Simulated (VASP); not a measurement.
# Co2Ge (P6_3/mmc) in VASP: single point with LDA

Aim: the single point of Co2Ge with LDA.

Everything below comes from runs of VASP 6.6.1. Logs are shortened: lines on timing, memory, paths and dates and some standing lists are left out, and cuts for length are marked.

## Step 1: The cell of the first run

Symmetry: P6_3/mmc, No. 194, hexagonal system. Conventional cell: a = 4.084 Å, b = 4.084 Å, c = 5.113 Å, α = 90.00°, β = 90.00°, γ = 120.00°. Ge (site symmetry -6m2) has 11 Co at 2.36 to 2.68 Å within 3.1 Å. Within 3.1 Å of Co (site symmetry -6m2) lie 5 Ge at 2.36 to 2.56 Å and 6 Co at 2.68 Å. Co (site symmetry -3m) has 8 Co at 2.56 to 2.68 Å and 6 Ge at 2.68 Å within 3.4 Å.

## Step 2: Single point, LDA, collinear spin, ferromagnetic start

The input, INCAR:

```
PREC = Accurate
ENCUT = 600
EDIFF = 1E-6
ISMEAR = -1
SIGMA = 0.05
LREAL = F
LASPH = T
NELM = 200
ALGO = Normal
ISIF = 2
LWAVE = F
LCHARG = F
ISPIN = 2
MAGMOM = 0 0 2 2 2 2
LORBIT = 11
LMAXMIX = 4
GGA = CA
NBANDS = 45
GGA_COMPAT = F
```

The input, KPOINTS:

```
regular mesh
0
Gamma
  8 8 6
```

The input, POSCAR:

```
Co2Ge
1.0
    4.0838347441      0.0000000000      0.0000000000
   -2.0419173721      3.5367046333      0.0000000000
    0.0000000000      0.0000000000      5.1134082655
Ge Co
2 4
Direct
    0.6666666667      0.3333333333      0.7500000000
    0.3333333333      0.6666666667      0.2500000000
    0.3333333333      0.6666666667      0.7500000000
    0.0000000000      0.0000000000      0.0000000000
    0.0000000000      0.0000000000      0.5000000000
    0.6666666667      0.3333333333      0.2500000000
```

Potentials or basis: VASP PAW LDA potentials, release 64 (Ge_d, Co).

On the command line:

```console
> cat potpaw_LDA.64/Ge_d/POTCAR potpaw_LDA.64/Co/POTCAR > POTCAR
> mpirun -np 1 vasp_std > vasp.out
```

OUTCAR:

```text
PREC = Accurate
   ENCUT = 600
   EDIFF = 1E-6
   ISMEAR = -1
   LREAL = F
   LASPH = T
   NELM = 200
   ISIF = 2
   ISPIN = 2
   LORBIT = 11
   GGA = CA

 ion  position               nearest neighbor table
   1  0.667  0.333  0.750-   3 2.36   3 2.36   3 2.36   6 2.56   6 2.56   5 2.68   4 2.68   4 2.68
                             5 2.68   4 2.68   5 2.68
   2  0.333  0.667  0.250-   6 2.36   6 2.36   6 2.36   3 2.56   3 2.56   5 2.68   4 2.68   5 2.68
                             4 2.68   5 2.68   4 2.68
   3  0.333  0.667  0.750-   1 2.36   1 2.36   1 2.36   2 2.56   2 2.56   4 2.68   5 2.68   5 2.68
                             4 2.68   5 2.68   4 2.68
   4  0.000  0.000  0.000-   5 2.56   5 2.56   3 2.68   1 2.68   6 2.68   2 2.68   1 2.68   6 2.68
                             2 2.68   3 2.68   1 2.68   6 2.68   2 2.68   3 2.68
   5  0.000  0.000  0.500-   4 2.56   4 2.56   3 2.68   1 2.68   6 2.68   2 2.68   1 2.68   6 2.68
                             2 2.68   3 2.68   1 2.68   6 2.68   2 2.68   3 2.68
   6  0.667  0.333  0.250-   2 2.36   2 2.36   2 2.36   1 2.56   1 2.56   4 2.68   5 2.68   4 2.68
                             5 2.68   4 2.68   5 2.68

  LATTYP: Found a hexagonal cell.
 ALAT       =     4.0838347441
 C/A-ratio  =     1.2521094966

  Lattice vectors:

 A1 = (   4.0838347441,   0.0000000000,   0.0000000000)
 A2 = (  -2.0419173721,   3.5367046333,   0.0000000000)
 A3 = (   0.0000000000,   0.0000000000,   5.1134082655)

Analysis of symmetry for initial positions (statically):
=====================================================================
 Subroutine PRICEL returns:
 Original cell was already a primitive cell.

 Routine SETGRP: Setting up the symmetry group for a
 hexagonal supercell.

 Subroutine GETGRP returns: Found 24 space group operations
 (whereof 12 operations were pure point group operations)
 out of a pool of 24 trial point group operations.

The static configuration has the point symmetry D_3d.
 The point group associated with its full space group is D_6h.

Analysis of symmetry for dynamics (positions and initial velocities):
=====================================================================
 Subroutine PRICEL returns:
 Original cell was already a primitive cell.

 Routine SETGRP: Setting up the symmetry group for a
 hexagonal supercell.

 Subroutine GETGRP returns: Found 24 space group operations
 (whereof 12 operations were pure point group operations)
 out of a pool of 24 trial point group operations.

The dynamic configuration has the point symmetry D_3d.
 The point group associated with its full space group is D_6h.

Analysis of structural, dynamic, and magnetic symmetry:
=====================================================================
 Subroutine PRICEL returns:
 Original cell was already a primitive cell.

 Routine SETGRP: Setting up the symmetry group for a
 hexagonal supercell.

 Subroutine GETGRP returns: Found 24 space group operations
 (whereof 12 operations were pure point group operations)
 out of a pool of 24 trial point group operations.

The overall configuration has the point symmetry D_3d.
 The point group associated with its full space group is D_6h.

 Subroutine INISYM returns: Found 24 space group operations
 (whereof 12 operations are pure point group operations),
 and found     1 'primitive' translations

----------------------------------------------------------------------------------------

                                     Primitive cell

  volume of cell :      73.8546

  direct lattice vectors                    reciprocal lattice vectors
     4.083834744  0.000000000  0.000000000     0.244867891  0.141374543  0.000000000
    -2.041917372  3.536704633  0.000000000     0.000000000  0.282749085  0.000000000
     0.000000000  0.000000000  5.113408266     0.000000000  0.000000000  0.195564279

  length of vectors
     4.083834744  4.083834744  5.113408266     0.282749085  0.282749085  0.195564279

  position of ions in fractional coordinates (direct lattice)
     0.666666667  0.333333333  0.750000000
     0.333333333  0.666666667  0.250000000
     0.333333333  0.666666667  0.750000000
     0.000000000  0.000000000  0.000000000
     0.000000000  0.000000000  0.500000000
     0.666666667  0.333333333  0.250000000

  ion indices of the primitive-cell ions
   primitive index   ion index
                 1           1
                 2           2
                 3           3
[... 59 lines left out ...]
   total plane-waves  NPLWV =  54432
   dimension x,y,z NGX =    36 NGY =   36 NGZ =   42
   dimension x,y,z NGXF=    72 NGYF=   72 NGZF=   84
   ions per type =               2   4
   NGX,Y,Z   is equivalent  to a cutoff of  14.65, 14.65, 13.65 a.u.
   NGXF,Y,Z  is equivalent  to a cutoff of  29.31, 29.31, 27.31 a.u.
 SYSTEM =  unknown system
   PREC   = accura    normal or accurate (medium, high low for compatibility)
   ISTART =      0    job   : 0-new  1-cont  2-samecut
   ICHARG =      2    charge: 1-file 2-atom 10-const
   ISPIN  =      2    spin polarized calculation?
   LNONCOLLINEAR =      F non collinear calculations
   LSORBIT =      F    spin-orbit coupling
   LASPH  =      T    aspherical Exc in radial PAW
   ENCUT  =  600.0 eV  44.10 Ry    6.64 a.u.   8.16  8.16 10.21*2*pi/ulx,y,z
   NELM   =    200;   NELMIN=  2; NELMDL= -5     # of ELM steps
   EDIFF  = 0.1E-05   stopping-criterion for ELM
   LREAL  =      F    real-space projection
   EDIFFG = 0.1E-04   stopping-criterion for IOM
   NSW    =      0    number of steps for IOM
   IBRION =     -1    ionic relax: 0-MD 1-quasi-New 2-CG
   NFREE  =      0    steps in history (QN), initial steepest desc. (CG)
   ISIF   =      2    stress and relaxation
   ISYM   =      2    0-nonsym 1-usesym 2-fastsym
   POTIM  = 0.5000    time-step for ionic-motion
   TEBEG  =    0.0;   TEEND  =   0.0 temperature during run
   PSTRESS=    0.0 pullay stress
   NELECT =      64.0000    total number of electrons
   NUPDOWN=      -1.0000    fix difference up-down
   EMIN   =  10.00;   EMAX   =-10.00  energy-range for DOS
   EFERMI =   0.00;   METHOD = LEGACY
   ISMEAR =    -1;   SIGMA  =   0.05  broadening in eV -4-tet -1-fermi 0-gaus
   EFERMI_NEDOS =   21; number of points for ismear=-14 and -15
   IALGO  =     38    algorithm
   IMIX   =      4    mixing-type and parameters
     AMIX     =   0.40;   BMIX     =  1.00
     AMIX_MAG =   1.60;   BMIX_MAG =  1.00
  volume/ion in A,a.u.               =      12.31        83.07
  Fermi-wavevector in a.u.,A,eV,Ry     =   1.560782  2.949451 33.144358  2.436042
  Thomas-Fermi vector in A             =   2.663944
   LORBIT       =     11    0 simple, 1 ext, 2 COOP (PROOUT), +10 PAW based schemes
   GGA     = CA    functional components
   LHFCALC =     F    Hartree Fock is set to
   AEXX    =    0.0000 exact exchange contribution
   IVDW    =     0    specifies the selected vdW correction
   LEPSILON=     F    determine dielectric tensor
   LRPA    =     F    only Hartree local field effects (RPA)
 spin polarized calculation
  energy-cutoff  :      600.00
  volume of cell :       73.85
 maximum number of plane-waves:      2486
 NGX is ok and might be reduce to    36
   NGX = 17   NGY = 17   NGZ = 21

 number of electron      64.0000046 magnetization       0.0078580

 Free energy of the ion-electron system (eV)
  ---------------------------------------------------
  ext. energy  EPLUGINS =         0.00000000
  ---------------------------------------------------
  free energy    TOTEN  =       -43.49940733 eV

  energy without entropy =      -43.43683622  energy(sigma->0) =      -43.46812177

 E-fermi :   9.2053     XC(G=0): -13.3117

 val. band max:        9.1968984497   @ k =   0.5000  -0.0000   0.1667
 cond. band min:       9.2063170541   @ k =   0.5000  -0.0000   0.5000
 fundamental gap:      0.0094186044
 Fermi energy:         9.2053420668

 spin component 1

 k-point     1 :       0.0000    0.0000    0.0000
  band No.  band energies     occupation
      1     -15.2702      1.00000
      2     -15.2636      1.00000
      3     -15.2405      1.00000
      4     -15.2405      1.00000
      5     -15.2143      1.00000
      6     -15.2143      1.00000
[... 1117 lines left out ...]
     43      18.3448      0.00000
     44      19.7179      0.00000

 [... further k-points ...]

 spin component 2

 k-point     1 :       0.0000    0.0000    0.0000
  band No.  band energies     occupation
      1     -15.2703      1.00000
      2     -15.2636      1.00000
      3     -15.2405      1.00000
      4     -15.2405      1.00000
      5     -15.2143      1.00000
      6     -15.2143      1.00000
[... 1117 lines left out ...]
     43      18.3451      0.00000
     44      19.7183      0.00000

 [... further k-points ...]

 [bands above 44 left out]

------------------------ aborting loop because EDIFF is reached ----------------------------------------

  FORCE on cell =-STRESS in cart. coord.  units (eV):
  Direction    XX          YY          ZZ          XY          YZ          ZX
  --------------------------------------------------------------------------------------
  -------------------------------------------------------------------------------------
  Total      -11.5156261    -11.5156261    -10.1926335      0.0000000      0.0000000      0.0000000
  in kB     -249.8162696   -249.8162696   -221.1156948      0.0000000      0.0000000      0.0000000
  external PRESSURE =    -240.2494113 kB  Pullay stress =       0.0000000 kB

 VOLUME and BASIS-vectors are now :
 -----------------------------------------------------------------------------
  energy-cutoff  :      600.00
  volume of cell :       73.85
      direct lattice vectors                 reciprocal lattice vectors
     4.083834744  0.000000000  0.000000000     0.244867891  0.141374543  0.000000000
    -2.041917372  3.536704633  0.000000000     0.000000000  0.282749085  0.000000000
     0.000000000  0.000000000  5.113408266     0.000000000  0.000000000  0.195564279

 POSITION                                       TOTAL-FORCE (eV/Angst)
 -----------------------------------------------------------------------------------
      2.04192      1.17890      3.83506         0.000000     -0.000000      0.000000
     -0.00000      2.35780      1.27835        -0.000000      0.000000      0.000000
     -0.00000      2.35780      3.83506        -0.000000     -0.000000      0.000000
      0.00000      0.00000      0.00000         0.000000     -0.000000      0.000000
      0.00000      0.00000      2.55670         0.000000     -0.000000      0.000000
      2.04192      1.17890      1.27835         0.000000     -0.000000      0.000000
 -----------------------------------------------------------------------------------
    total drift:                               -0.000000      0.000000     -0.000000

  FREE ENERGIE OF THE ION-ELECTRON SYSTEM (eV)
  ---------------------------------------------------
  free  energy   TOTEN  =       -43.4994073286 eV

  energy  without entropy=      -43.4368362207  energy(sigma->0) =      -43.46812177

 total charge

# of ion       s       p       d       tot
------------------------------------------
    1        1.098   1.235  10.109  12.443
    2        1.098   1.235  10.109  12.443
    3        0.416   0.457   7.489   8.362
    4        0.365   0.412   7.382   8.159
    5        0.365   0.412   7.382   8.159
    6        0.416   0.457   7.489   8.362
--------------------------------------------------
tot          3.756   4.210  49.962  57.928

 magnetization (x)

# of ion       s       p       d       tot
------------------------------------------
    1       -0.000  -0.000  -0.000  -0.000
    2       -0.000  -0.000  -0.000  -0.000
    3       -0.000  -0.000   0.001   0.001
    4       -0.000  -0.000   0.003   0.003
    5       -0.000  -0.000   0.003   0.003
    6       -0.000  -0.000   0.001   0.001
--------------------------------------------------
tot         -0.000  -0.000   0.008   0.008
```

It took 15 min on 1 thread of Intel Xeon 8259CL, shared host; peak memory 0.36 GiB.

What came out:

- Free energy: -43.4994 eV
- Pressure: -24.0 GPa
- Band gap on the k mesh: zero (filled and empty bands overlap)
- Net moment: 0.01 μB per cell
- Valence electrons inside the program's atomic spheres: Ge 12.44; Co 8.36, 8.16 (each value once)

Caveat: the cell stands under tension; the moments typed at the start vanished in this run.
